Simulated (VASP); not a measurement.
The system is BaCuGe.

```
CELL_PARAMETERS angstrom
4.23432 0.00000 0.00000
-2.11716 3.66703 0.00000
0.00000 0.00000 5.04550
ATOMIC_POSITIONS crystal
Ba 0.00000 0.00000 0.00000
Cu 0.33333 0.66667 0.50000
Ge 0.66667 0.33333 0.50000
```

The cell comes from a database or a generator and needn't be the stable form of this composition.

- Program: VASP 6.6.1
- Task: relaxation of cell and atoms
- Functional: PBE
- Potentials or basis: VASP PAW PBE potentials, release 64 (Ba_sv, Cu, Ge_d)
- Cutoff: 600 eV
- k mesh: 12 × 12 × 8
- Occupations: gaussian, width 0.1 eV
- Spin: no spin polarisation

At the start: pressure 1.2 GPa; volume 26.11 Å³/atom.

Task: How do energy, volume and symmetry change on relaxing?

Result: Over 7 steps the energy falls by 3.6 meV/atom and the volume is 26.74 Å³/atom (+2.4 %); space group P-6m2 (No. 187, to 0.05 Å).

Step by step:
| step | energy change (eV) | largest force (eV/Å) | pressure (GPa) | volume (Å³) |
| --- | --- | --- | --- | --- |
| 1 | 0.0000 | 0.0000 | 1.21 | 78.34 |
| 2 | -0.0097 | 0.0000 | -0.14 | 80.60 |
| 3 | -0.0097 | 0.0000 | -0.12 | 80.54 |
| 4 | -0.0104 | 0.0000 | -0.10 | 80.39 |
| 5 | -0.0106 | 0.0000 | -0.14 | 80.30 |
| 6 | -0.0107 | 0.0000 | 0.01 | 80.14 |
| 7 | -0.0107 | 0.0000 | -0.01 | 80.21 |

Final structure:
```xyz
3
Lattice="4.2961 0.0000 0.0000 -2.1481 3.7205 0.0000 0.0000 0.0000 5.0179" Properties=species:S:1:pos:R:3 pbc="T T T"
Ba    0.0000    0.0000    0.0000
Cu    0.0000    2.4804    2.5089
Ge    2.1481    1.2402    2.5089
```

Timing: the PBE cell relaxation behind this (3 atoms in its input) needed 5.5 min of wall time on one MPI rank of Intel Xeon 6975P-C (Granite Rapids). Launch command: `mpirun -np 1 vasp_std > vasp.out`. The host was shared, so the time is rough.
